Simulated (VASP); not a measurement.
Write the native input for VASP 6.6.1 that does the following.

```
Task                   : single point
Functional             : LDA
Potentials or basis    : VASP PAW LDA potentials, release 64 (Tc_pv, Ge_d)
Cutoff                 : 520 eV
k mesh                 : 6 × 6 × 6
Occupations            : methfessel-paxton, width 0.1 eV
Spin                   : no spin polarisation
Dipole correction      : no
Further INCAR settings : ALGO = Normal; EDIFF = 1e-07; NBANDS = 34
```

The structure of Tc3Ge lies in POSCAR:

```
Tc3Ge
1.0
    0.0000000000      3.0569500000      3.0569500000
    3.0569500000      0.0000000000      3.0569500000
    3.0569500000      3.0569500000      0.0000000000
Tc Ge
3 1
Direct
    0.2500000000      0.2500000000      0.2500000000
    0.7500000000      0.7500000000      0.7500000000
    0.5000000000      0.5000000000      0.5000000000
    0.0000000000      0.0000000000      0.0000000000
```

The input as run:

INCAR

```
SYSTEM = Tc3Ge
PREC = Accurate
ENCUT = 520
EDIFF = 1E-7
ISMEAR = 1
SIGMA = 0.1
LREAL = .False.
LASPH = .True.
NELM = 100
ALGO = Normal
ISIF = 2
LWAVE = .False.
LCHARG = .True.
GGA = CA
LELF = .True.
LVHAR = .True.
NBANDS = 34
```

KPOINTS

```
regular mesh
0
Gamma
  6 6 6
  0 0 0
```

Potentials or basis: VASP PAW LDA potentials, release 64 (Tc_pv, Ge_d).

The run is started by

```sh
$ cat potpaw_LDA.64/Tc_pv/POTCAR potpaw_LDA.64/Ge_d/POTCAR > POTCAR
$ mpirun -np 1 vasp_std > vasp.out
```

It gave:

```
Pressure               : -10.0 GPa
Band gap on the k mesh : zero (an odd number of electrons rules out a gap without spin polarisation)
```

Caveat: the cell stands under tension.

It took 45 s on 1 thread of Intel Xeon 6975P-C, with other jobs on the host, peak memory 0.17 GiB.
